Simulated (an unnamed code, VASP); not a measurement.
# BaB6 in two plane-wave programs, part 2 of 2

Wanted: the spread between two codes on one cell, functional and k mesh. The cell is taken from a series of runs on this material, whose earlier steps may have relaxed, scaled, displaced or heated it; both programs get it as it stands.

VASP 6.6.1 and the unnamed code.

So far: The starting structure; VASP: relaxation of cell and atoms, PBE.

### 3. The unnamed code: relaxation of cell and atoms, PBE

Level of this step: the unnamed code beside VASP: Kohn-Sham DFT, plane waves, PBE (unnamed code).

The unnamed code runs on its default PAW (the set named soft_2) files.

The same cell, functional, mesh and smearing now go to the unnamed code, which takes its cutoff from its data sets.

File input.yaml:

```yaml
crystal:
  lattice:
    - [4.268, 0.0, 0.0]
    - [0.0, 4.268, 0.0]
    - [0.0, 0.0, 4.268]
  atoms:
    - { symbol: Ba, position: [0.0, 0.0, 0.0] }
    - { symbol: B, position: [0.207, 0.5, 0.5] }
    - { symbol: B, position: [0.5, 0.207, 0.5] }
    - { symbol: B, position: [0.793, 0.5, 0.5] }
    - { symbol: B, position: [0.5, 0.793, 0.5] }
    - { symbol: B, position: [0.5, 0.5, 0.207] }
    - { symbol: B, position: [0.5, 0.5, 0.793] }
kpoints:
  mp_grid: { grid: [8, 8, 8] }
hamiltonian:
  xc: pbe
scf:
  occupations: { method: gaussian, width: 0.01 }
output:
  forces: true
  stress: true
  eigenvalues: true
relax:
  adjacent_minimum: "off"
  f_tol: 0.005
  max_steps: 60
  cell: { stress_tol: 0.03 }
```

Launch:

```sh
$ dft run input.yaml --threads 8 --pin off --max-ram 16384MiB --backend cpu --events-out ev --progress --plain --runs-dir out
```

Numbers of over 12 decimals in the logs are rounded to 6 here.

What it wrote:

```text
Engine: dft, aarch64-unknown-linux-gnu
Pseudopotentials: kind: paw
Pseudopotential: Ba, paw, valence charge 10, recommended cutoff 420 eV (normal), Ba.paw
Pseudopotential: B, paw, valence charge 3, recommended cutoff 420 eV (normal), B.paw
Functional definition: PBE
  parameter kappa = 0.804
  parameter beta = 0.066725
  exchange = pbe_x(kappa = kappa, mu = beta*pi^2/3)
  correlation = pbe_c(beta = beta)
Crystal: 7 atoms, lattice volume = 77.745 Å³
Basis set: ecut = 420 eV, 1503 PW (Γ), exchange–correlation on 60×60×60 points (8 copies of the dense FFT grid, shifted against one another)
Bands: 21, of which v1, the nominal top of the filled ones, is band 14 counted from 1 (13 counted from 0)
Symmetry: 48 space group operations
Space group: Pm-3m (ITA 221), of the structure as read, at distance tolerance 4.3e-5 Å
k-points: 35 of 512
Non-local potential: Ba, projectors of the file, l = 0: 3, l = 1: 2, l = 2: 2, l = 3: 2
Non-local potential: B, projectors of the file, l = 0: 2, l = 1: 2, l = 2: 1
PAW form: soft (Blöchl's): semilocal exchange-correlation on the pseudo side does not see the compensation charge
PAW one-centre angular grid: Ba, 194 points (default); XC on 64 Gauss nodes
PAW one-centre angular grid: B, 110 points (default); XC on 64 Gauss nodes
Initial density: superposition of atomic densities (neutral atoms: chi_scale 0, normalization atom), corrected by the library's trained network
Initial wavefunctions: pseudopotential atomic-orbital guess
Functional: x = pbe(κ = 0.804, μ = 0.219515), c = pbe(β = 0.066725)
SCF iter   1: F=—  HF=-6888.039016 eV  |F-HF|=—  |Δ(HF+E_count)|=         —  Δρ=1.57e-3  dr2=1.13e-3  ethr=1.77e-3  ⟨swp⟩=8.8  Hψ=5072  notcnv=0
preconditioner: auto → Kerker (q_TF=auto, 2.301 Å⁻¹)  [metal: Δε(μ)=0.005 eV  Ē_g=11.762 eV  σ=0.010 eV  W_gap=0.30  n_scr=18 (ndim 8)  ℏωp=21.5 eV  f_vac=0.000  D(μ)=1.23/eV (n_scr^D=6)]
SCF iter   2: F=—  HF=-6888.040506 eV  |F-HF|=—  |Δ(HF+E_count)|=   1.49e-3  Δρ=8.83e-4  dr2=6.57e-4  ethr=4.02e-6  ⟨swp⟩=2.7  Hψ=1705  notcnv=0  defer=60
SCF iter   3: F=—  HF=-6888.040689 eV  |F-HF|=—  |Δ(HF+E_count)|=   1.83e-4  Δρ=4.01e-4  dr2=1.45e-4  ethr=2.35e-6  ⟨swp⟩=2.7  Hψ=1032  notcnv=0  defer=60
SCF iter   4: F=—  HF=-6888.040715 eV  |F-HF|=—  |Δ(HF+E_count)|=   2.67e-5  Δρ=6.12e-5  dr2=5.71e-6  ethr=5.19e-7  ⟨swp⟩=2.5  Hψ=1135  notcnv=0  defer=60
SCF iter   5: F=—  HF=-6888.040720 eV  |F-HF|=—  |Δ(HF+E_count)|=   4.31e-6  Δρ=1.75e-5  dr2=7.62e-7  ethr=2.04e-8  ⟨swp⟩=2.6  Hψ=1098  notcnv=0  defer=60
SCF iter   6: F=—  HF=-6888.040720 eV  |F-HF|=—  |Δ(HF+E_count)|=   1.18e-7  Δρ=8.26e-6  dr2=1.80e-7  ethr=2.72e-9  ⟨swp⟩=2.3  Hψ=1001  notcnv=0  defer=60
SCF iter   7: F=-6888.040719 eV  HF=-6888.040720 eV  |F-HF|=2.52e-8  |Δ(HF+E_count)|=   4.58e-8  Δρ=3.48e-6  dr2=3.05e-8  ethr=3.57e-10  ⟨swp⟩=9.4  Hψ=3709  notcnv=0
SCF 1 converged in 7 iterations: F = -6888.040719 eV  dr2 = 3.05e-8
  greatest PAW one-centre occupation: 0.955 electrons in one spin orbital (limit 2), on the Ba atom at site 0 (counted from 0), in its partial waves of l = 0
relax step   1: F+E_penalty+E_count = -6888.04071949 eV  Δ(F+E_penalty+E_count) = +0.000e0 eV  max|allowed force component| = 3.710e-1 eV/Å  Δτ_max = 0.0000 Å  P = +0.711 GPa  Ω = 77.745 Å³  (7 SCF iters, dr2 threshold 1.00e-7 eV, accepted)
[...]
relax step   2: F+E_penalty+E_count = -6888.04659276 eV  Δ(F+E_penalty+E_count) = -5.873e-3 eV  max|allowed force component| = 2.357e-1 eV/Å  Δτ_max = 0.0033 Å  P = +0.541 GPa  Ω = 77.694 Å³  energy of the carried Pulay correction = +6.970e-5 eV  (4 SCF iters, dr2 threshold 7.00e-7 eV, accepted)
[...]
relax step   3: F+E_penalty+E_count = -6888.04970254 eV  Δ(F+E_penalty+E_count) = -3.110e-3 eV  max|allowed force component| = 3.942e-2 eV/Å  Δτ_max = 0.0053 Å  P = -0.112 GPa  Ω = 77.843 Å³  energy of the carried Pulay correction = -1.327e-4 eV  (5 SCF iters, dr2 threshold 7.00e-7 eV, accepted)
[...]
relax step   4: F+E_penalty+E_count = -6888.04985420 eV  Δ(F+E_penalty+E_count) = -1.517e-4 eV  max|allowed force component| = 5.473e-4 eV/Å  Δτ_max = 0.0007 Å  P = +0.010 GPa  Ω = 77.804 Å³  energy of the carried Pulay correction = -8.050e-5 eV  (4 SCF iters, dr2 threshold 9.71e-8 eV, accepted)
[...]
relax step   5: F+E_penalty+E_count = -6888.04987412 eV  Δ(F+E_penalty+E_count) = -1.992e-5 eV  max|allowed force component| = 5.050e-4 eV/Å  Δτ_max = 0.0000 Å  P = +0.008 GPa  Ω = 77.804 Å³  stress off target by 8.13e-3 GPa  SCF on the basis re-selected at this cell (its energy is not comparable with the rows above)  (4 SCF iters)
basis re-selected at this cell: Δ(F+E_penalty+E_count) = -1.992e-5 eV, ΔP = -0.002 GPa vs the last step (what re-selecting the basis moved, of the pressure what is left beyond the Pulay correction that the steps carried, after the strain that the cell walked since its last selection, with what the two solves' SCF thresholds leave and, on support functions, any second-order correction that the steps lacked; it is no m [...]
SCF converged after 4 iterations
Free energy (F): -6888.049874 eV
Harris-Foulkes:  -6888.049874 eV  (|F-HF|=7.28e-12)
Internal energy: -6888.049874 eV  (E = F + TS)
E sigma→0 (E₀):  -6888.049874 eV
Entropy (-TS):   -0.000000 eV (-0.000 meV/atom)
Fermi energy:    9.280095 eV
--- Per-component energies (eV) ---
  E_band       = 37.629253
  E_kinetic    = 465.810931
  E_local      = -357.758322  (includes V_loc(G=0)·N_el)
  E_nonlocal   = 125.532804
  E_hartree    = 111.960913
  E_xc         = -363.565383
  E_vxc        = -368.009801  (∫ρ·V_xc dr)
  E_paw        = -5697.508269  (= ΣΔE_a)
  E_vpaw       = -51.868148  (= ΣTr[D̂ρ^β])
  E_aug_tail   = -0.000020  (compensation charges beyond the density's cutoff)
  E_ewald      = -1172.522527
  E_smearing   = -0.000000  (= −TS)
  E_closure    = 0.000000  (closes the sum)
  Σ components = -6888.049874   (vs F -6888.049874, Δ=0.00e0)
--- Forces (eV/Å), atoms counted from 1 ---
  atom   1  Ba    -0.00000000     0.00000000    -0.00000000
  atom   2  B      0.00050496     0.00000000     0.00000000
  atom   3  B      0.00000000     0.00050496    -0.00000000
  atom   4  B     -0.00050496     0.00000000    -0.00000000
  atom   5  B     -0.00000000    -0.00050496     0.00000000
  atom   6  B     -0.00000000    -0.00000000     0.00050496
  atom   7  B      0.00000000     0.00000000    -0.00050496
  max |Σ_I F_I| component: 2.28e-18 eV/Å
--- Stress (GPa, compression-positive) ---
        0.008127      -0.000000      -0.000000
       -0.000000       0.008127      -0.000000
       -0.000000      -0.000000       0.008127
  P = ⅓ Tr σ = 0.0081 GPa (0.081 kbar)
--- Band table (eV; the first three rows and the last of 35) ---
  k-point 0: bands = [... 10 lower, 4.2753, 8.9994, 8.9994, 8.9994, 11.9096, 11.9096, 11.9096, 13.3182, ... 3 higher]
  k-point 1: bands = [... 10 lower, 5.0758, 8.6782, 8.6782, 9.0397, 11.1397, 12.3601, 12.3601, 13.5010, ... 3 higher]
  k-point 2: bands = [... 10 lower, 6.3038, 8.1514, 8.1514, 9.1427, 10.1553, 12.9401, 12.9401, 13.9748, ... 3 higher]
  k-point 34: bands = [... 10 lower, 6.7392, 8.4730, 8.4730, 8.4730, 14.0031, 16.3582, 16.3582, 16.3582, ... 3 higher]
--- Relaxed structure (4 steps of the walk, 4 accepted, 1 SCFs on fresh bases) ---
  F+E_penalty+E_count = -6888.04987412 eV   max|allowed force component| = 5.050e-4 eV/Å   (the final SCF, on the basis selected at the relaxed cell)
  cell:  # Å, volume = 77.8043 Å³
    - [4.269082, 0, 0]
    - [0, 4.269082, 0]
    - [0, 0, 4.269082]
  atoms:
    - { symbol: Ba, position: [0, 0, 1.3790227123593914e-19] }
    - { symbol: B, position: [0.205161, 0.500000, 0.500000] }
    - { symbol: B, position: [0.500000, 0.205161, 0.500000] }
    - { symbol: B, position: [0.794839, 0.500000, 0.500000] }
    - { symbol: B, position: [0.500000, 0.794839, 0.500000] }
    - { symbol: B, position: [0.500000, 0.500000, 0.205161] }
    - { symbol: B, position: [0.500000, 0.500000, 0.794839] }
```

Wall time 2.7 s (8 threads of Arm Neoverse V2, shared host); peak memory 0.46 GiB.

In the SCF lines HF is the Harris–Foulkes energy and dr2 the Hartree energy of the density residual, in eV; the loop may stop once dr2 is under the threshold and the program's other checks hold. Hψ counts applications of the Hamiltonian.

### 4. Differences

Known differences besides the potentials themselves: the cutoff is 420 eV in the unnamed code and 600 eV in VASP; the unnamed code adds a Pulay correction to the stress that steers its cell, VASP none. Total energies have different zeros and are not compared.

Both answers:

```
                                         quantity  unnamed  VASP  difference
                                      volume (Å³)   77.80  78.34     -0.69 %
edge a after relaxation, in the typed setting (Å)   4.269  4.279     -0.23 %
```

### 5. Results

```yaml
difference_in_volume_relaxation_of_cell_and_atoms_pbe: -0.69 %
```

**Reading.** The difference in volume is -0.69 % (relaxation of cell and atoms, PBE), within the 1.2 % picked in this series as the mark of a large difference, as far as the stopping tolerances let one tell. How closely two codes agree says nothing of how well the functional describes the real material.

[Lines on the potential files, build, host, timing and source positions are cut from VASP's logs without a mark.]

[Logs are printed without paths, hosts, clocks, repeated set-up lines and the standing remarks that a program may print on its own settings, such as how far it seeks lower states.]

[Hosts, paths, dates, database ids (printed as entryN), source tags and the programs' standing remarks are cut or masked in the printed files.]

[VASP runs that did not converge can be left out without a line of their own.]
